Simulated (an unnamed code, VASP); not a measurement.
# NiTe (Imgreite): VASP beside the unnamed code

One calculation is typed for both programs; each brings its own data sets and cutoff. How far apart do they land? The cell is taken from a series of VASP runs on this material, whose earlier steps may have relaxed, scaled or displaced it; both programs get it as it stands.

Main program and level: unnamed code; plane waves, with VASP 6.6.1 beside it; relaxation of cell and atoms at LDA.

## 1. Set-up

The structure is hexagonal, space group P6_3/mmc (No. 194). Conventional cell: a = 3.937 Å, b = 3.937 Å, c = 5.139 Å, α = 90.00°, β = 90.00°, γ = 120.00°. Nearest to Te lie 6 Ni at 2.61 Å. Ni has 2 Ni at 2.57 Å and 6 Te at 2.61 Å nearest. Farther neighbours and most contacts between anions are not listed.

Structure file:

```xyz
4
Lattice="3.9365 0.0000 0.0000 -1.9683 3.4091 0.0000 0.0000 0.0000 5.1393" Properties=species:S:1:pos:R:3 pbc="T T T"
Te    1.9683    1.1364    3.8545
Te    0.0000    2.2728    1.2848
Ni    0.0000    0.0000    2.5697
Ni    0.0000    0.0000    0.0000
```

## 2. VASP: relaxation of cell and atoms, LDA

The relaxed volume is the usual yardstick between codes: its relative difference is about their pressure difference at one cell divided by the bulk modulus.

Lines of VASP's logs that name or quote its potential files are left out.

File INCAR:

```
SYSTEM = NiTe
PREC = Accurate
ENCUT = 450
EDIFF = 1E-06
NELM = 100
ISMEAR = 0
SIGMA = 0.05
LREAL = .FALSE.
ALGO = Normal
GGA = CA
NBANDS = 24
ISPIN = 2
MAGMOM = 0 0 0 0
LASPH = .TRUE.
LMAXMIX = 4
LORBIT = 11
LWAVE = .FALSE.
LCHARG = .FALSE.
KPAR = 8
IBRION = 2
NSW = 50
ISIF = 3
EDIFFG = -0.006
```

File POSCAR:

```
NiTe
1.0
    3.9365337477      0.0000000000      0.0000000000
   -1.9682668739      3.4091382284      0.0000000000
    0.0000000000      0.0000000000      5.1393174058
Te Ni
2 2
Direct
    0.6666666667      0.3333333333      0.7500000000
    0.3333333333      0.6666666667      0.2500000000
    0.0000000000      0.0000000000      0.5000000000
    0.0000000000      0.0000000000      0.0000000000
```

File KPOINTS:

```
Automatic mesh
0
Gamma
12 12 6
0 0 0
```

The projector-augmented-wave data sets are Te and Ni (LDA family, release 64).

Run with:

```console
mpirun -np 8 vasp_std
```

Numbers of over 12 decimals in the logs are rounded to 6 here.

Log:

```text
[banner, memory and clock lines left out]
running    8 mpi-ranks, on    1 nodes
 distrk:  each k-point on    1 cores,    8 groups
 distr:  one band on    1 cores,    1 groups

 POSCAR found type information on POSCAR TeNi
 POSCAR found :  2 types and       4 ions
|                                                                             |
|           W    W    AA    RRRRR   N    N  II  N    N   GGGG   !!!           |
|           W    W   A  A   R    R  NN   N  II  NN   N  G    G  !!!           |
|           W    W  A    A  R    R  N N  N  II  N N  N  G       !!!           |
|           W WW W  AAAAAA  RRRRR   N  N N  II  N  N N  G  GGG   !            |
|           WW  WW  A    A  R   R   N   NN  II  N   NN  G    G                |
|           W    W  A    A  R    R  N    N  II  N    N   GGGG   !!!           |
|                                                                             |
|     For optimal performance we recommend to set                             |
|       NCORE = 2 up to number-of-cores-per-socket                            |
|     NCORE specifies how many cores store one orbital (NPAR=cpu/NCORE).      |
|     This setting can greatly improve the performance of VASP for DFT.       |
|     The default, NCORE=1 might be grossly inefficient on modern             |
|     multi-core architectures or massively parallel machines. Do your        |
|     Unfortunately you need to use the default for GW and RPA                |
|     calculations (for HF NCORE is supported but not extensively tested      |
|     yet).                                                                   |
|                                                                             |

 LDA part: xc-table for (Slater(with rela. corr.)+CA(PZ))
 , standard interpolation
 POSCAR, INCAR and KPOINTS ok, starting setup
 FFT: planning ... GRIDC
 FFT: planning ... GRID_SOFT
 FFT: planning ... GRID
 WAVECAR not read
 entering main loop
       N       E                     dE             d eps       ncg     rms          rms(c)
DAV:   1     0.179069565210E+03    0.17907E+03   -0.12159E+04  7328   0.126E+03
DAV:   2    -0.112017600692E+02   -0.19027E+03   -0.17876E+03  7536   0.277E+02
DAV:   3    -0.224921060374E+02   -0.11290E+02   -0.10888E+02  9376   0.806E+01
DAV:   4    -0.227974252751E+02   -0.30532E+00   -0.30500E+00  8800   0.125E+01
DAV:   5    -0.228062385919E+02   -0.88133E-02   -0.88128E-02  9944   0.215E+00    0.175E+01
DAV:   6    -0.238894302481E+02   -0.10832E+01   -0.13482E+01  7976   0.670E+01    0.152E+01
DAV:   7    -0.218430370967E+02    0.20464E+01   -0.64794E+00  8632   0.550E+01    0.634E+00
DAV:   8    -0.217858960046E+02    0.57141E-01   -0.52545E-01  8728   0.539E+00    0.213E+00
DAV:   9    -0.217716095228E+02    0.14286E-01   -0.29732E-02  9904   0.280E+00    0.142E+00
DAV:  10    -0.217716404118E+02   -0.30889E-04   -0.30548E-03  8640   0.465E-01    0.101E+00
DAV:  11    -0.217689947982E+02    0.26456E-02   -0.35417E-03 10336   0.107E+00    0.130E-01
DAV:  12    -0.217691116800E+02   -0.11688E-03   -0.10825E-03  7984   0.172E-01    0.185E-01
DAV:  13    -0.217690845023E+02    0.27178E-04   -0.31809E-05 11128   0.827E-02    0.800E-02
DAV:  14    -0.217690812921E+02    0.32102E-05   -0.10827E-05 11312   0.345E-02    0.534E-03
DAV:  15    -0.217690812226E+02    0.69544E-07   -0.72672E-07  4616   0.614E-03
   1 F= -.21769081E+02 E0= -.21766048E+02  d E =-.217691E+02  mag=    -0.0000
 curvature:   0.00 expect dE= 0.000E+00 dE for cont linesearch  0.000E+00
 trial: gam= 0.00000 g(F)=  0.126E-46 g(S)=  0.623E-06 ort = 0.000E+00 (trialstep = 0.100E+01)
 search vector abs. value=  0.623E-06
 reached required accuracy - stopping structural energy minimisation
```

OUTCAR, selected parts (step 2):

```text
ion  position               nearest neighbor table
   1  0.667  0.333  0.750-   3 2.61   4 2.61   3 2.61   4 2.61   3 2.61   4 2.61   2 3.43   2 3.43
                             2 3.43   2 3.43   2 3.43   2 3.43
   2  0.333  0.667  0.250-   3 2.61   4 2.61   3 2.61   4 2.61   3 2.61   4 2.61   1 3.43   1 3.43
                             1 3.43   1 3.43   1 3.43   1 3.43
   3  0.000  0.000  0.500-   4 2.57   4 2.57   1 2.61   2 2.61   1 2.61   2 2.61   1 2.61   2 2.61

  LATTYP: Found a hexagonal cell.
 ALAT       =     3.9365337477
 C/A-ratio  =     1.3055438452

 Subroutine GETGRP returns: Found 24 space group operations
 (whereof 12 operations were pure point group operations)

The static configuration has the point symmetry D_3d.
 The point group associated with its full space group is D_6h.

 Found     76 irreducible k-points:

   k-points           NKPTS =     76   k-points in BZ     NKDIM =     76   number of bands    NBANDS=     24

   dimension x,y,z NGX =    28 NGY =   28 NGZ =   36
   dimension x,y,z NGXF=    56 NGYF=   56 NGZF=   72

   ENCUT  =  450.0 eV  33.07 Ry    5.75 a.u.   6.81  6.81  8.89*2*pi/ulx,y,z

   NELECT =      32.0000    total number of electrons

 k-points in reciprocal lattice and weights: Automatic mesh
   0.00000000  0.00000000  0.00000000       0.001
   0.08333333  0.00000000  0.00000000       0.007
   0.16666667  0.00000000  0.00000000       0.007
   0.25000000  0.00000000  0.00000000       0.007
   0.33333333  0.00000000  0.00000000       0.007
   0.41666667  0.00000000  0.00000000       0.007
   0.50000000  0.00000000  0.00000000       0.003
   0.08333333  0.08333333  0.00000000       0.007
   0.16666667  0.08333333  0.00000000       0.014
[...]
0.33333333  0.25000000  0.50000000       0.014
   0.33333333  0.33333333  0.50000000       0.002

 average (electrostatic) potential at core
       1 -85.6740       2 -85.6740       3 -80.8887       4 -80.8887

 E-fermi :  10.3648

 spin component 1
 k-point     1 :       0.0000    0.0000    0.0000
  band No.  band energies     occupation
    ...
     11       9.0076      1.00000
     12       9.0076      1.00000
     13       9.2577      1.00000
     14       9.2577      1.00000
     15      10.1996      1.00000
     16      11.7197      0.00000
     17      11.7197      0.00000
     18      11.9271      0.00000
     19      12.3319      0.00000
     20      14.1669      0.00000
    ...

 k-point     2 :       0.0833    0.0000    0.0000
  band No.  band energies     occupation
    ...
     11       8.8941      1.00000
     12       9.0009      1.00000
     13       9.0081      1.00000
     14       9.1686      1.00000
     15      10.1684      1.00000
     16      11.2471      0.00000
     17      11.8154      0.00000
     18      11.9175      0.00000
     19      13.0844      0.00000
     20      14.6182      0.00000
    ...

 k-point     3 :       0.1667    0.0000    0.0000
  band No.  band energies     occupation
    ...
     11       8.4756      1.00000
     12       8.9464      1.00000
     13       8.9851      1.00000
     14       9.0097      1.00000
     15      10.0611      1.00000
     16      10.7007      0.00000
     17      11.8017      0.00000
     18      12.0442      0.00000
     19      13.7781      0.00000
     20      14.9204      0.00000
    ...

 k-point     4 :       0.2500    0.0000    0.0000
  band No.  band energies     occupation
    ...
     12       8.6791      1.00000
     13       8.9664      1.00000
     14       9.0127      1.00000
     15       9.8184      1.00000
     16      10.1740      1.00000
     17      11.4896      0.00000
     18      12.2996      0.00000
     19      13.6389      0.00000
     20      15.3287      0.00000
     21      15.3663      0.00000
    ...

 k-point     5 :       0.3333    0.0000    0.0000
  band No.  band energies     occupation
    ...
     12       8.4415      1.00000
     13       8.9484      1.00000
     14       9.0171      1.00000
     15       9.3735      1.00000
     16       9.7261      1.00000
     17      11.1572      0.00000
     18      12.5082      0.00000
     19      13.4018      0.00000
     20      15.0298      0.00000
     21      15.1576      0.00000
    ...

 k-point     6 :       0.4167    0.0000    0.0000
  band No.  band energies     occupation
    ...
     12       8.4075      1.00000
     13       8.8621      1.00000
     14       8.9544      1.00000
     15       9.0214      1.00000
     16       9.4436      1.00000
     17      10.9779      0.00000
     18      12.6387      0.00000
     19      13.2835      0.00000
     20      14.6762      0.00000
     21      15.0120      0.00000
    ...

  Total       -0.0013741     -0.0013741     -0.0069202      0.0000000      0.0000000      0.0000000
  in kB       -0.0319195     -0.0319195     -0.1607544      0.0000000      0.0000000      0.0000000
  external PRESSURE =      -0.0748645 kB  Pullay stress =       0.0000000 kB

  energy-cutoff  :      450.00
  volume of cell :       68.97
      direct lattice vectors                 reciprocal lattice vectors
     3.936533748  0.000000000  0.000000000     0.254030592  0.146664631  0.000000000
    -1.968266874  3.409138228  0.000000000     0.000000000  0.293329262  0.000000000
     0.000000000  0.000000000  5.139317406     0.000000000  0.000000000  0.194578369

 POSITION                                       TOTAL-FORCE (eV/Angst)
 -----------------------------------------------------------------------------------
      1.96827      1.13638      3.85449         0.000000      0.000000      0.000000
     -0.00000      2.27276      1.28483         0.000000     -0.000000      0.000000
      0.00000      0.00000      2.56966        -0.000000      0.000000      0.000000
      0.00000      0.00000      0.00000        -0.000000      0.000000      0.000000
 -----------------------------------------------------------------------------------
    total drift:                               -0.000000      0.000000      0.000000

  FREE ENERGIE OF THE ION-ELECTRON SYSTEM (eV)
  ---------------------------------------------------
  free  energy   TOTEN  =       -21.7690812226 eV

  energy  without entropy=      -21.7630153399  energy(sigma->0) =      -21.76604828

 reached required accuracy - stopping structural energy minimisation

 total charge
# of ion       s       p       d       tot
------------------------------------------
    1        1.393   1.899   0.111   3.403
    2        1.393   1.899   0.111   3.403
    3        0.427   0.470   8.514   9.411
    4        0.427   0.470   8.514   9.411
--------------------------------------------------
tot          3.641   4.737  17.251  25.629

 magnetization (x)
# of ion       s       p       d       tot
------------------------------------------
    1        0.000   0.000   0.000   0.000
    2        0.000   0.000   0.000   0.000
    3        0.000   0.000  -0.000  -0.000
    4        0.000   0.000  -0.000  -0.000
--------------------------------------------------
tot          0.000   0.000  -0.000   0.000

[... 1 further part left out ...]
```

CONTCAR:

```
NiTe
   1.00000000000000
     3.9365337477000000    0.0000000000000000    0.0000000000000000
    -1.9682668739000000    3.4091382283999998    0.0000000000000000
     0.0000000000000000    0.0000000000000000    5.1393174058000000
  Te              Ni
     2     2
Direct
     0.6666666667000030    0.3333333332999970    0.7500000000000000
     0.3333333332999970    0.6666666667000030    0.2500000000000000
     0.0000000000000000    0.0000000000000000    0.5000000000000000
     0.0000000000000000    0.0000000000000000    0.0000000000000000
```

This run allows spin, but its moments start at zero, where symmetry between the spins tends to hold them, although Ni can carry a moment. The run keeps the 24 symmetry operations of its start, so it cannot find a distortion of lower symmetry.

(Continued in part 2 of 2.)

[Lines on the potential files, build, host, timing and source positions are cut from VASP's logs without a mark.]

[Logs are printed without paths, hosts, clocks, repeated set-up lines and the standing remarks that a program may print on its own settings, such as how far it seeks lower states.]

[Hosts, paths, dates, database ids (printed as entryN), source tags and the programs' standing remarks are cut or masked in the printed files.]
